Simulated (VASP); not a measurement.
# ScCo (Pm-3m) in VASP: single point with PBEsol+U

Aim: the single point of ScCo with PBEsol+U.

Everything below comes from runs of VASP 6.6.1. Logs are shortened: lines on timing, memory, paths and dates and some standing lists are left out, and cuts for length are marked.

### 1 The crystal as given

Symmetry: Pm-3m, No. 221, cubic system. Conventional cell: a = 3.295 Å, b = 3.295 Å, c = 3.295 Å, α = 90.00°, β = 90.00°, γ = 90.00°. Around Co (site symmetry m-3m) lie 8 Sc at 2.85 Å. Sc (site symmetry m-3m) has 8 Co at 2.85 Å as nearest neighbours.

### 2 Single point, PBEsol+U, collinear spin, typed start

File INCAR:

```
ALGO = Normal
EDIFF = 1E-6
ENCUT = 520
GGA = PS
ISIF = 2
ISMEAR = -1
ISPIN = 2
LASPH = T
LCHARG = F
LDAU = T
LDAUJ = 0 0
LDAUL = -1 2
LDAUPRINT = 1
LDAUTYPE = 2
LDAUU = 0 6
LMAXMIX = 4
LORBIT = 11
LREAL = F
LWAVE = F
MAGMOM = 2 0
NBANDS = 21
NELM = 150
PREC = Accurate
SIGMA = 0.025
```

File KPOINTS:

```
k-points
0
Gamma
  8 8 8
```

File POSCAR:

```
ScCo
1.0
    3.2949836447      0.0000000000      0.0000000000
    0.0000000000      3.2949836447      0.0000000000
    0.0000000000      0.0000000000      3.2949836447
Co Sc
1 1
Direct
    0.0000000000      0.0000000000      0.0000000000
    0.5000000000      0.5000000000      0.5000000000
```

Potentials or basis: VASP PAW PBE potentials, release 64 (Co, Sc_sv).

Command:

```bash
$ cat potpaw_PBE.64/Co/POTCAR potpaw_PBE.64/Sc_sv/POTCAR > POTCAR
$ mpirun -np 1 vasp_std > vasp.out
```

OUTCAR:

```text
EDIFF = 1E-6
   ENCUT = 520
   GGA = PS
   ISIF = 2
   ISMEAR = -1
   ISPIN = 2
   LASPH = T
   LORBIT = 11
   LREAL = F
   NELM = 150
   PREC = Accurate

 ion  position               nearest neighbor table
   1  0.000  0.000  0.000-   2 2.85   2 2.85   2 2.85   2 2.85   2 2.85   2 2.85   2 2.85   2 2.85

   2  0.500  0.500  0.500-   1 2.85   1 2.85   1 2.85   1 2.85   1 2.85   1 2.85   1 2.85   1 2.85

  LATTYP: Found a simple cubic cell.
 ALAT       =     3.2949836447

  Lattice vectors:

 A1 = (   3.2949836447,   0.0000000000,   0.0000000000)
 A2 = (   0.0000000000,   3.2949836447,   0.0000000000)
 A3 = (   0.0000000000,   0.0000000000,   3.2949836447)

Analysis of symmetry for initial positions (statically):
=====================================================================
 Subroutine PRICEL returns:
 Original cell was already a primitive cell.

 Routine SETGRP: Setting up the symmetry group for a
 simple cubic supercell.

 Subroutine GETGRP returns: Found 48 space group operations
 (whereof 48 operations were pure point group operations)
 out of a pool of 48 trial point group operations.

The static configuration has the point symmetry O_h .

Analysis of symmetry for dynamics (positions and initial velocities):
=====================================================================
 Subroutine PRICEL returns:
 Original cell was already a primitive cell.

 Routine SETGRP: Setting up the symmetry group for a
 simple cubic supercell.

 Subroutine GETGRP returns: Found 48 space group operations
 (whereof 48 operations were pure point group operations)
 out of a pool of 48 trial point group operations.

The dynamic configuration has the point symmetry O_h .

Analysis of structural, dynamic, and magnetic symmetry:
=====================================================================
 Subroutine PRICEL returns:
 Original cell was already a primitive cell.

 Routine SETGRP: Setting up the symmetry group for a
 simple cubic supercell.

 Subroutine GETGRP returns: Found 48 space group operations
 (whereof 48 operations were pure point group operations)
 out of a pool of 48 trial point group operations.

The overall configuration has the point symmetry O_h .

 Subroutine INISYM returns: Found 48 space group operations
 (whereof 48 operations are pure point group operations),
 and found     1 'primitive' translations

----------------------------------------------------------------------------------------

                                     Primitive cell

  volume of cell :      35.7734

  direct lattice vectors                    reciprocal lattice vectors
     3.294983645  0.000000000  0.000000000     0.303491643  0.000000000  0.000000000
     0.000000000  3.294983645  0.000000000     0.000000000  0.303491643  0.000000000
     0.000000000  0.000000000  3.294983645     0.000000000  0.000000000  0.303491643

  length of vectors
     3.294983645  3.294983645  3.294983645     0.303491643  0.303491643  0.303491643

  position of ions in fractional coordinates (direct lattice)
     0.000000000  0.000000000  0.000000000
     0.500000000  0.500000000  0.500000000

  ion indices of the primitive-cell ions
   primitive index   ion index
                 1           1
                 2           2

----------------------------------------------------------------------------------------

 KPOINTS: k-points

Automatic generation of k-mesh.
 Grid dimensions read from file:
 generate k-points for:    8    8    8

 Generating k-lattice:

  Cartesian coordinates                     Fractional coordinates (reciprocal lattice)
     0.037936455  0.000000000  0.000000000     0.125000000  0.000000000  0.000000000
     0.000000000  0.037936455  0.000000000     0.000000000  0.125000000  0.000000000
     0.000000000  0.000000000  0.037936455     0.000000000  0.000000000  0.125000000

  Length of vectors
     0.037936455  0.037936455  0.037936455

  Shift w.r.t. Gamma in fractional coordinates (k-lattice)
     0.000000000  0.000000000  0.000000000

 Subroutine IBZKPT returns following result:
 ===========================================

 Found     35 irreducible k-points:

 Following reciprocal coordinates:
            Coordinates               Weight
  0.000000  0.000000  0.000000      1.000000
  0.125000  0.000000  0.000000      6.000000
  0.250000  0.000000  0.000000      6.000000
  0.375000  0.000000  0.000000      6.000000
  0.500000  0.000000  0.000000      3.000000
  0.125000  0.125000  0.000000     12.000000
[... 16 lines left out ...]
  0.375000  0.375000  0.125000     24.000000
  0.500000  0.375000  0.125000     24.000000
 [... further k-points ...]
   k-points           NKPTS =     35   k-points in BZ     NKDIM =     35   number of bands    NBANDS=     21
   number of dos      NEDOS =    301   number of ions     NIONS =      2
   total plane-waves  NPLWV =  21952
   dimension x,y,z NGX =    28 NGY =   28 NGZ =   28
   dimension x,y,z NGXF=    56 NGYF=   56 NGZF=   56
   ions per type =               1   1
   NGX,Y,Z   is equivalent  to a cutoff of  14.13, 14.13, 14.13 a.u.
   NGXF,Y,Z  is equivalent  to a cutoff of  28.25, 28.25, 28.25 a.u.
 SYSTEM =  unknown system
   PREC   = accura    normal or accurate (medium, high low for compatibility)
   ISTART =      0    job   : 0-new  1-cont  2-samecut
   ICHARG =      2    charge: 1-file 2-atom 10-const
   ISPIN  =      2    spin polarized calculation?
   LNONCOLLINEAR =      F non collinear calculations
   LSORBIT =      F    spin-orbit coupling
   LASPH  =      T    aspherical Exc in radial PAW
   ENCUT  =  520.0 eV  38.22 Ry    6.18 a.u.   6.13  6.13  6.13*2*pi/ulx,y,z
   NELM   =    150;   NELMIN=  2; NELMDL= -5     # of ELM steps
   EDIFF  = 0.1E-05   stopping-criterion for ELM
   LREAL  =      F    real-space projection
   EDIFFG = 0.1E-04   stopping-criterion for IOM
   NSW    =      0    number of steps for IOM
   IBRION =     -1    ionic relax: 0-MD 1-quasi-New 2-CG
   NFREE  =      0    steps in history (QN), initial steepest desc. (CG)
   ISIF   =      2    stress and relaxation
   ISYM   =      2    0-nonsym 1-usesym 2-fastsym
   POTIM  = 0.5000    time-step for ionic-motion
   TEBEG  =    0.0;   TEEND  =   0.0 temperature during run
   PSTRESS=    0.0 pullay stress
   NELECT =      20.0000    total number of electrons
   NUPDOWN=      -1.0000    fix difference up-down
   EMIN   =  10.00;   EMAX   =-10.00  energy-range for DOS
   EFERMI =   0.00;   METHOD = LEGACY
   ISMEAR =    -1;   SIGMA  =   0.03  broadening in eV -4-tet -1-fermi 0-gaus
   EFERMI_NEDOS =   21; number of points for ismear=-14 and -15
   IALGO  =     38    algorithm
   IMIX   =      4    mixing-type and parameters
     AMIX     =   0.40;   BMIX     =  1.00
     AMIX_MAG =   1.60;   BMIX_MAG =  1.00
  volume/ion in A,a.u.               =      17.89       120.71
  Fermi-wavevector in a.u.,A,eV,Ry     =   1.348647  2.548573 24.746933  1.818848
  Thomas-Fermi vector in A             =   2.476299
   LORBIT       =     11    0 simple, 1 ext, 2 COOP (PROOUT), +10 PAW based schemes
 LDA+U is selected, type is set to LDAUTYPE =  2
   angular momentum for each species LDAUL =    -1    2
   U (eV)           for each species LDAUU =   0.0  6.0
   J (eV)           for each species LDAUJ =   0.0  0.0
   GGA     = PS    functional components
   LHFCALC =     F    Hartree Fock is set to
   AEXX    =    0.0000 exact exchange contribution
   IVDW    =     0    specifies the selected vdW correction
   LEPSILON=     F    determine dielectric tensor
   LRPA    =     F    only Hartree local field effects (RPA)
 spin polarized calculation
  energy-cutoff  :      520.00
  volume of cell :       35.77
 maximum number of plane-waves:       992
 NGX is ok and might be reduce to    28
   NGX = 13   NGY = 13   NGZ = 13

atom =   2  type =  2  l = 2

 onsite density matrix

spin component  1

  0.0554  0.0000  0.0000 -0.0000 -0.0000
  0.0000  0.0554 -0.0000 -0.0000 -0.0000
  0.0000 -0.0000  0.0366 -0.0000 -0.0000
 -0.0000 -0.0000 -0.0000  0.0554 -0.0000
 -0.0000 -0.0000 -0.0000 -0.0000  0.0366

spin component  2

  0.1018  0.0000  0.0000 -0.0000  0.0000
  0.0000  0.1018 -0.0000  0.0000  0.0000
  0.0000 -0.0000  0.0633  0.0000 -0.0000
 -0.0000  0.0000  0.0000  0.1018 -0.0000
  0.0000  0.0000 -0.0000 -0.0000  0.0633

 occupancies and eigenvectors

  o =  0.0366  v =  0.0000 -0.0000  0.9931  0.0000  0.1173  0.0000  0.0000  0.0000  0.0000  0.0000      0.0000  0.0000  0.0000  0.0000  0.0000  0.0000  0.0000  0.0000  0.0000  0.0000
  o =  0.0366  v =  0.0000  0.0000 -0.1173  0.0000  0.9931  0.0000  0.0000  0.0000  0.0000  0.0000      0.0000  0.0000  0.0000  0.0000  0.0000  0.0000  0.0000  0.0000  0.0000  0.0000
  o =  0.0554  v =  1.0000  0.0000  0.0000  0.0000  0.0000  0.0000  0.0000  0.0000  0.0000  0.0000      0.0000  0.0000  0.0000  0.0000  0.0000  0.0000  0.0000  0.0000  0.0000  0.0000
  o =  0.0554  v =  0.0000  0.4780  0.0000 -0.8784  0.0000  0.0000  0.0000  0.0000  0.0000  0.0000      0.0000  0.0000  0.0000  0.0000  0.0000  0.0000  0.0000  0.0000  0.0000  0.0000
  o =  0.0554  v =  0.0000 -0.8784  0.0000 -0.4780  0.0000  0.0000  0.0000  0.0000  0.0000  0.0000      0.0000  0.0000  0.0000  0.0000  0.0000  0.0000  0.0000  0.0000  0.0000  0.0000
  o =  0.0633  v =  0.0000  0.0000  0.0000  0.0000  0.0000  0.0000  0.0000 -0.0957  0.0000  0.9954      0.0000  0.0000  0.0000  0.0000  0.0000  0.0000  0.0000  0.0000  0.0000  0.0000
  o =  0.0633  v =  0.0000  0.0000  0.0000  0.0000  0.0000  0.0000  0.0000  0.9954 -0.0000  0.0957      0.0000  0.0000  0.0000  0.0000  0.0000  0.0000  0.0000  0.0000  0.0000  0.0000
  o =  0.1018  v =  0.0000  0.0000  0.0000  0.0000  0.0000  0.0000 -0.1154 -0.0000 -0.9933 -0.0000      0.0000  0.0000  0.0000  0.0000  0.0000  0.0000  0.0000  0.0000  0.0000  0.0000
  o =  0.1018  v =  0.0000  0.0000  0.0000  0.0000  0.0000  0.0000  0.9933 -0.0000 -0.1154 -0.0000      0.0000  0.0000  0.0000  0.0000  0.0000  0.0000  0.0000  0.0000  0.0000  0.0000
  o =  0.1018  v =  0.0000  0.0000  0.0000  0.0000  0.0000  1.0000  0.0000  0.0000  0.0000  0.0000      0.0000  0.0000  0.0000  0.0000  0.0000  0.0000  0.0000  0.0000  0.0000  0.0000

 number of electron      19.9999998 magnetization       0.2046479

 Free energy of the ion-electron system (eV)
  ---------------------------------------------------
  ext. energy  EPLUGINS =         0.00000000
  ---------------------------------------------------
  free energy    TOTEN  =       -12.36944567 eV

  energy without entropy =      -12.36621550  energy(sigma->0) =      -12.36783058

 E-fermi :   5.4974     XC(G=0): -11.1759

 val. band max:        5.4795752681   @ k =   0.5000   0.3750   0.1250
 cond. band min:       5.5238853460   @ k =   0.5000   0.3750   0.0000
 fundamental gap:      0.0443100779
 Fermi energy:         5.4974033090

 spin component 1

 k-point     1 :       0.0000    0.0000    0.0000
  band No.  band energies     occupation
      1     -44.9244      1.00000
      2     -23.4691      1.00000
      3     -23.4691      1.00000
      4     -23.4691      1.00000
      5      -0.7772      1.00000
      6       3.3677      1.00000
[... 550 lines left out ...]
      5       3.0587      1.00000
      6       3.4130      1.00000
[... 13 lines left out ...]
     20      18.5436      0.00000
     21      19.1641      0.00000

 [... further k-points ...]

 spin component 2

 k-point     1 :       0.0000    0.0000    0.0000
  band No.  band energies     occupation
      1     -45.1079      1.00000
      2     -23.6582      1.00000
      3     -23.6582      1.00000
      4     -23.6582      1.00000
      5      -1.0686      1.00000
      6       3.9080      1.00000
[... 550 lines left out ...]
      5       3.0667      1.00000
      6       3.4976      1.00000
[... 13 lines left out ...]
     20      18.2075      0.00000
     21      18.8851      0.00000

 [... further k-points ...]

------------------------ aborting loop because EDIFF is reached ----------------------------------------

  FORCE on cell =-STRESS in cart. coord.  units (eV):
  Direction    XX          YY          ZZ          XY          YZ          ZX
  --------------------------------------------------------------------------------------
  -------------------------------------------------------------------------------------
  Total       -2.0109933     -2.0109933     -2.0109933      0.0000000     -0.0000000     -0.0000000
  in kB      -90.0661122    -90.0661122    -90.0661122      0.0000000     -0.0000000     -0.0000000
  external PRESSURE =     -90.0661122 kB  Pullay stress =       0.0000000 kB

 VOLUME and BASIS-vectors are now :
 -----------------------------------------------------------------------------
  energy-cutoff  :      520.00
  volume of cell :       35.77
      direct lattice vectors                 reciprocal lattice vectors
     3.294983645  0.000000000  0.000000000     0.303491643  0.000000000  0.000000000
     0.000000000  3.294983645  0.000000000     0.000000000  0.303491643  0.000000000
     0.000000000  0.000000000  3.294983645     0.000000000  0.000000000  0.303491643

 POSITION                                       TOTAL-FORCE (eV/Angst)
 -----------------------------------------------------------------------------------
      0.00000      0.00000      0.00000         0.000000      0.000000      0.000000
      1.64749      1.64749      1.64749         0.000000      0.000000      0.000000
 -----------------------------------------------------------------------------------
    total drift:                                0.000000      0.000000      0.000000

  FREE ENERGIE OF THE ION-ELECTRON SYSTEM (eV)
  ---------------------------------------------------
  free  energy   TOTEN  =       -12.3694456650 eV

  energy  without entropy=      -12.3662155015  energy(sigma->0) =      -12.36783058

 total charge

# of ion       s       p       d       tot
------------------------------------------
    1        0.450   0.278   7.357   8.086
    2        2.287   6.187   0.664   9.138
--------------------------------------------------
tot          2.737   6.465   8.021  17.223

 magnetization (x)

# of ion       s       p       d       tot
------------------------------------------
    1        0.014  -0.064   0.782   0.731
    2       -0.015  -0.038  -0.191  -0.243
--------------------------------------------------
tot         -0.001  -0.102   0.591   0.488
```

It took 54 s on 1 thread of Intel Xeon Platinum 8488C (Sapphire Rapids), shared host; peak memory 0.19 GiB.

What came out:

```yaml
Free_energy: -12.3694 eV
Pressure: -9.0 GPa
Band_gap_on_the_k_mesh: none (metal or under the smearing width)
Net_moment: 0.20 μB per cell
Site_moments: Co +0.73; Sc -0.24 μB
Valence_electrons_inside_the_program's_atomic_spheres: Co 8.09; Sc 9.14
```

Eigenvalues of the final occupation matrices:
```
    site  spin  trace               eigenvalues
site 2 d     1   0.24  0.04 0.04 0.06 0.06 0.06
site 2 d     2   0.43  0.06 0.06 0.10 0.10 0.10
```

Caveat: the PAW data sets were made with another functional, which shifts forces and pressure a little; the U is typed as a test and isn't derived for this compound. The state reached can hang on the start; a lower one may exist.
